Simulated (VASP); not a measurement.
# ZrOs (Cmmm) in VASP: further runs, part 2 of 2

VASP 6.6.1. The steps go on from the part before.

### Step 4. Single point, r2SCAN (strain +0.0100 x Voigt [0, 0, 0, 0, 1, 0])

POSCAR

```
ZrOs
1.0
    3.2630000000      0.0000000000      0.0163150000
    0.0000000000      3.2630000000      0.0000000000
    0.0163150000      0.0000000000      3.2630000000
Zr Os
1 1
Direct
    0.5000000000      0.5000000000      0.5000000000
    0.0000000000      0.0000000000      0.0000000000
```

INCAR.step1

```
PREC = Accurate
ENCUT = 520
ISMEAR = 0
SIGMA = 0.15
LREAL = F
LASPH = T
NELM = 100
NBANDS = 17
GGA = PE
ALGO = Normal
EDIFF = 1E-4
LWAVE = T
LCHARG = F
```

INCAR.step2

```
PREC = Accurate
ENCUT = 520
EDIFF = 1E-7
ISMEAR = 0
SIGMA = 0.15
LREAL = F
LASPH = T
NELM = 100
ALGO = Normal
ISIF = 2
LWAVE = F
LCHARG = T
METAGGA = R2SCAN
LMIXTAU = T
LELF = T
LVHAR = T
NBANDS = 17
ISTART = 1
```

KPOINTS

```
regular mesh
0
Gamma
  14 14 14
```

Potentials or basis: VASP PAW PBE potentials, release 64 (Zr_sv, Os).

Started as:

```console
cat potpaw_PBE.64/Zr_sv/POTCAR potpaw_PBE.64/Os/POTCAR > POTCAR
cp INCAR.step1 INCAR
mpirun -np 1 vasp_std > vasp.out
cp INCAR.step2 INCAR
mpirun -np 1 vasp_std > vasp.out
```

OUTCAR:

```text
PREC = Accurate
   ENCUT = 520
   EDIFF = 1E-7
   ISMEAR = 0
   LREAL = F
   LASPH = T
   NELM = 100
   ISIF = 2
   METAGGA = R2SCAN
   ISTART = 1

 ion  position               nearest neighbor table
   1  0.500  0.500  0.500-   2 2.82   2 2.82   2 2.82   2 2.82   2 2.84   2 2.84   2 2.84   2 2.84

   2  0.000  0.000  0.000-   1 2.82   1 2.82   1 2.82   1 2.82   1 2.84   1 2.84   1 2.84   1 2.84

  LATTYP: Found a base centered orthorhombic cell.
 ALAT       =     4.5915059598
 B/A-ratio  =     1.0100502513
 C/A-ratio  =     0.7106600816

  Lattice vectors:

 A1 = (  -3.2630000000,   0.0000000000,  -0.0163150000)
 A2 = (   0.0163150000,   0.0000000000,   3.2630000000)
 A3 = (   0.0000000000,   3.2630000000,   0.0000000000)

Analysis of symmetry for initial positions (statically):
=====================================================================
 Subroutine PRICEL returns:
 Original cell was already a primitive cell.

 Routine SETGRP: Setting up the symmetry group for a
 base centered orthorhombic supercell.

 Subroutine GETGRP returns: Found  8 space group operations
 (whereof  8 operations were pure point group operations)
 out of a pool of  8 trial point group operations.

The static configuration has the point symmetry D_2h.

Analysis of symmetry for dynamics (positions and initial velocities):
=====================================================================
 Subroutine PRICEL returns:
 Original cell was already a primitive cell.

 Routine SETGRP: Setting up the symmetry group for a
 base centered orthorhombic supercell.

 Subroutine GETGRP returns: Found  8 space group operations
 (whereof  8 operations were pure point group operations)
 out of a pool of  8 trial point group operations.

The dynamic configuration has the point symmetry D_2h.

 Subroutine INISYM returns: Found  8 space group operations
 (whereof  8 operations are pure point group operations),
 and found     1 'primitive' translations

----------------------------------------------------------------------------------------

                                     Primitive cell

  volume of cell :      34.7408

  direct lattice vectors                    reciprocal lattice vectors
     3.263000000  0.000000000  0.016315000     0.306474104  0.000000000 -0.001532371
     0.000000000  3.263000000  0.000000000     0.000000000  0.306466442  0.000000000
     0.016315000  0.000000000  3.263000000    -0.001532371  0.000000000  0.306474104

  length of vectors
     3.263040787  3.263000000  3.263040787     0.306477935  0.306466442  0.306477935

  position of ions in fractional coordinates (direct lattice)
     0.500000000  0.500000000  0.500000000
     0.000000000  0.000000000  0.000000000

  ion indices of the primitive-cell ions
   primitive index   ion index
                 1           1
                 2           2

----------------------------------------------------------------------------------------

 KPOINTS: regular mesh

Automatic generation of k-mesh.
 Grid dimensions read from file:
 generate k-points for:   14   14   14

 Generating k-lattice:

  Cartesian coordinates                     Fractional coordinates (reciprocal lattice)
     0.021891007  0.000000000 -0.000109455     0.071428571  0.000000000  0.000000000
     0.000000000  0.021890460  0.000000000     0.000000000  0.071428571  0.000000000
    -0.000109455  0.000000000  0.021891007     0.000000000  0.000000000  0.071428571

  Length of vectors
     0.021891281  0.021890460  0.021891281

  Shift w.r.t. Gamma in fractional coordinates (k-lattice)
     0.000000000  0.000000000  0.000000000

 Subroutine IBZKPT returns following result:
 ===========================================

 Found    456 irreducible k-points:

 Following reciprocal coordinates:
            Coordinates               Weight
  0.000000  0.000000  0.000000      1.000000
  0.071429  0.000000 -0.000000      4.000000
  0.142857  0.000000 -0.000000      4.000000
  0.214286  0.000000 -0.000000      4.000000
  0.285714  0.000000 -0.000000      4.000000
  0.357143  0.000000 -0.000000      4.000000
[... 16 lines left out ...]
  0.428571  0.142857 -0.000000      8.000000
  0.500000  0.142857 -0.000000      4.000000
 [... further k-points ...]
   k-points           NKPTS =    456   k-points in BZ     NKDIM =    456   number of bands    NBANDS=     17
   number of dos      NEDOS =    301   number of ions     NIONS =      2
   total plane-waves  NPLWV =  13824
   dimension x,y,z NGX =    24 NGY =   24 NGZ =   24
   dimension x,y,z NGXF=    48 NGYF=   48 NGZF=   48
   ions per type =               1   1
   NGX,Y,Z   is equivalent  to a cutoff of  12.23, 12.23, 12.23 a.u.
   NGXF,Y,Z  is equivalent  to a cutoff of  24.46, 24.46, 24.46 a.u.
 SYSTEM =  unknown system
   PREC   = accura    normal or accurate (medium, high low for compatibility)
   ISTART =      1    job   : 0-new  1-cont  2-samecut
   ICHARG =      0    charge: 1-file 2-atom 10-const
   ISPIN  =      1    spin polarized calculation?
   LNONCOLLINEAR =      F non collinear calculations
   LSORBIT =      F    spin-orbit coupling
   LASPH  =      T    aspherical Exc in radial PAW
   ENCUT  =  520.0 eV  38.22 Ry    6.18 a.u.   6.07  6.07  6.07*2*pi/ulx,y,z
   NELM   =    100;   NELMIN=  2; NELMDL=  0     # of ELM steps
   EDIFF  = 0.1E-06   stopping-criterion for ELM
   LREAL  =      F    real-space projection
   EDIFFG = 0.1E-05   stopping-criterion for IOM
   NSW    =      0    number of steps for IOM
   IBRION =     -1    ionic relax: 0-MD 1-quasi-New 2-CG
   NFREE  =      0    steps in history (QN), initial steepest desc. (CG)
   ISIF   =      2    stress and relaxation
   ISYM   =      2    0-nonsym 1-usesym 2-fastsym
   POTIM  = 0.5000    time-step for ionic-motion
   TEBEG  =    0.0;   TEEND  =   0.0 temperature during run
   PSTRESS=    0.0 pullay stress
   NELECT =      20.0000    total number of electrons
   NUPDOWN=      -1.0000    fix difference up-down
   EMIN   =  10.00;   EMAX   =-10.00  energy-range for DOS
   EFERMI =   0.00;   METHOD = LEGACY
   ISMEAR =     0;   SIGMA  =   0.15  broadening in eV -4-tet -1-fermi 0-gaus
   EFERMI_NEDOS =   21; number of points for ismear=-14 and -15
   IALGO  =     38    algorithm
   IMIX   =      4    mixing-type and parameters
     AMIX     =   0.40;   BMIX     =  1.00
     AMIX_MAG =   1.60;   BMIX_MAG =  1.00
  volume/ion in A,a.u.               =      17.37       117.22
  Fermi-wavevector in a.u.,A,eV,Ry     =   1.361877  2.573575 25.234866  1.854710
  Thomas-Fermi vector in A             =   2.488416
   LORBIT       =      0    0 simple, 1 ext, 2 COOP (PROOUT), +10 PAW based schemes
   METAGGA = R2SCAN    functional components
   LHFCALC =     F    Hartree Fock is set to
   AEXX    =    0.0000 exact exchange contribution
   IVDW    =     0    specifies the selected vdW correction
   LEPSILON=     F    determine dielectric tensor
   LRPA    =     F    only Hartree local field effects (RPA)
 non-spin polarized calculation
 Gauss-broadening in eV      SIGMA  =   0.15
  energy-cutoff  :      520.00
  volume of cell :       34.74
 maximum number of plane-waves:       956
   NGX = 13   NGY = 13   NGZ = 13

 number of electron      20.0000000 magnetization

 Free energy of the ion-electron system (eV)
  ---------------------------------------------------
  ext. energy  EPLUGINS =         0.00000000
  ---------------------------------------------------
  free energy    TOTEN  =       -77.08389792 eV

  energy without entropy =      -77.08030922  energy(sigma->0) =      -77.08210357

 E-fermi :   9.8142     XC(G=0): -13.7105

 val. band max:        9.7998206367   @ k =   0.0714   0.3571  -0.0000
 cond. band min:       9.8233702333   @ k =   0.5000   0.0000   0.1429
 fundamental gap:      0.0235495966
 Fermi energy:         9.8142281064

 k-point     1 :       0.0000    0.0000    0.0000
  band No.  band energies     occupation
      1     -40.7243      2.00000
      2     -17.8757      2.00000
      3     -17.8720      2.00000
      4     -17.8683      2.00000
      5       1.3800      2.00000
      6       4.4350      2.00000
[... 9 lines left out ...]
     16      18.1568      0.00000
     17      18.2123      0.00000

 k-point     2 :       0.0714    0.0000   -0.0000
  band No.  band energies     occupation
      1     -40.7219      2.00000
      2     -17.9004      2.00000
      3     -17.8710      2.00000
      4     -17.8705      2.00000
      5       1.4972      2.00000
      6       4.4902      2.00000
[... 9 lines left out ...]
     16      17.8539      0.00000
     17      18.8341      0.00000
[... 421 lines left out ...]
 k-point    24 :       0.5000    0.1429   -0.0000
  band No.  band energies     occupation
      1     -40.6686      2.00000
      2     -18.3887      2.00000
      3     -17.9361      2.00000
      4     -17.8401      2.00000
      5       4.7560      2.00000
      6       5.8058      2.00000
[... 9 lines left out ...]
     16      15.8139      0.00000
     17      23.3250      0.00000

 [... further k-points ...]
[... 5 lines left out ...]
  --------------------------------------------------------------------------------------
  -------------------------------------------------------------------------------------
  Total        0.4652662      0.4670489      0.4652662      0.0000000      0.0000000     -0.2195033
  in kB       21.4571334     21.5393497     21.4571334      0.0000000      0.0000000    -10.1230459
  external PRESSURE =      21.4845388 kB  Pullay stress =       0.0000000 kB

 VOLUME and BASIS-vectors are now :
 -----------------------------------------------------------------------------
  energy-cutoff  :      520.00
  volume of cell :       34.74
      direct lattice vectors                 reciprocal lattice vectors
     3.263000000  0.000000000  0.016315000     0.306474104  0.000000000 -0.001532371
     0.000000000  3.263000000  0.000000000     0.000000000  0.306466442  0.000000000
     0.016315000  0.000000000  3.263000000    -0.001532371  0.000000000  0.306474104

 POSITION                                       TOTAL-FORCE (eV/Angst)
 -----------------------------------------------------------------------------------
      1.63966      1.63150      1.63966        -0.000000      0.000000      0.000000
      0.00000      0.00000      0.00000         0.000000      0.000000      0.000000
 -----------------------------------------------------------------------------------
    total drift:                                0.000000     -0.000000     -0.000000

  FREE ENERGIE OF THE ION-ELECTRON SYSTEM (eV)
  ---------------------------------------------------
  free  energy   TOTEN  =       -77.0838979230 eV

  energy  without entropy=      -77.0803092203  energy(sigma->0) =      -77.08210357
```

OUTCAR.step1:

```text
PREC = Accurate
   ENCUT = 520
   ISMEAR = 0
   LREAL = F
   LASPH = T
[... 703 lines left out ...]
 -----------------------------------------------------------------------------------
      1.63966      1.63150      1.63966         0.000000      0.000000      0.000000
      0.00000      0.00000      0.00000        -0.000000      0.000000      0.000000
 -----------------------------------------------------------------------------------
    total drift:                                0.000000     -0.000000     -0.000000

  FREE ENERGIE OF THE ION-ELECTRON SYSTEM (eV)
  ---------------------------------------------------
  free  energy   TOTEN  =       -20.8974931328 eV

  energy  without entropy=      -20.8939412674  energy(sigma->0) =      -20.89571720
```

Run time: 3.4 min. Hardware: 1 thread of Intel Xeon 6975P-C (Granite Rapids), shared host; peak memory 0.39 GiB.

What came out:

```yaml
Free_energy: -77.0839 eV
Pressure: 2.1 GPa
Band_gap_on_the_k_mesh: zero (bands 10 and 11 overlap by 1.62 eV)
```

Stress tensor (GPa, compression positive):
```
 2.15  0.00 -1.01
 0.00  2.15  0.00
-1.01  0.00  2.15
```

Levels at points of the mesh, in eV from the Fermi level:
| k point | band 7 | band 8 | band 9 | band 10 | band 11 | band 12 | band 13 | band 14 |
| --- | --- | --- | --- | --- | --- | --- | --- | --- |
| (0.00, 0.00, 0.00) | -5.38 | -1.81 | -1.75 | -1.68 | 2.40 | 2.40 | 5.33 | 5.40 |
| (0.50, 0.00, 0.00) | -3.61 | -1.90 | -1.90 | -1.04 | -0.86 | 1.06 | 1.06 | 1.18 |
| (0.00, 0.50, 0.00) | -3.61 | -1.90 | -1.89 | -1.03 | -0.86 | 1.05 | 1.08 | 1.18 |
| (0.50, 0.50, 0.00) | -3.54 | -3.54 | 0.67 | 0.73 | 1.10 | 1.10 | 2.98 | 5.36 |
| (0.50, 0.00, 0.50) | -3.57 | -3.52 | 0.67 | 0.73 | 1.02 | 1.19 | 2.99 | 5.36 |
| (0.50, 0.50, 0.50) | -3.15 | -2.32 | -2.29 | -2.25 | 0.77 | 0.77 | 4.15 | 5.54 |

Caveat: the cell differs from its parent crystal (strain +0.0100 x Voigt [0, 0, 0, 0, 1, 0]); the PAW data sets were made with another functional, which shifts forces and pressure a little; spin-orbit coupling is left out, which moves the levels of the heavy elements.

### Step 5. Summary

| cell | gap on the mesh (eV) | pressure (GPa) |
| --- | --- | --- |
| a = 3.263 Å, angles 90.0, 88.6, 90.0°, 2 atoms | none | 2.2 |
| a = 3.263 Å, angles 90.0, 91.1, 90.0°, 2 atoms | none | 2.2 |
| a = 3.263 Å, angles 90.0, 89.4, 90.0°, 2 atoms | none | 2.1 |

Alike in all rows: task single point; level r2SCAN; potentials or basis VASP PAW PBE potentials, release 64 (Zr_sv, Os); no spin polarisation; k mesh 14 × 14 × 14; cutoff (eV) 520; smearing gaussian 0.15 eV.

Caveats: the PAW data sets were made with another functional, which shifts forces and pressure a little; spin-orbit coupling is left out, which moves the levels of the heavy elements.

Absolute energies hang on the potentials; compare differences alone.

The gap in the log of VASP goes by the Fermi energy; the results here count the filled bands.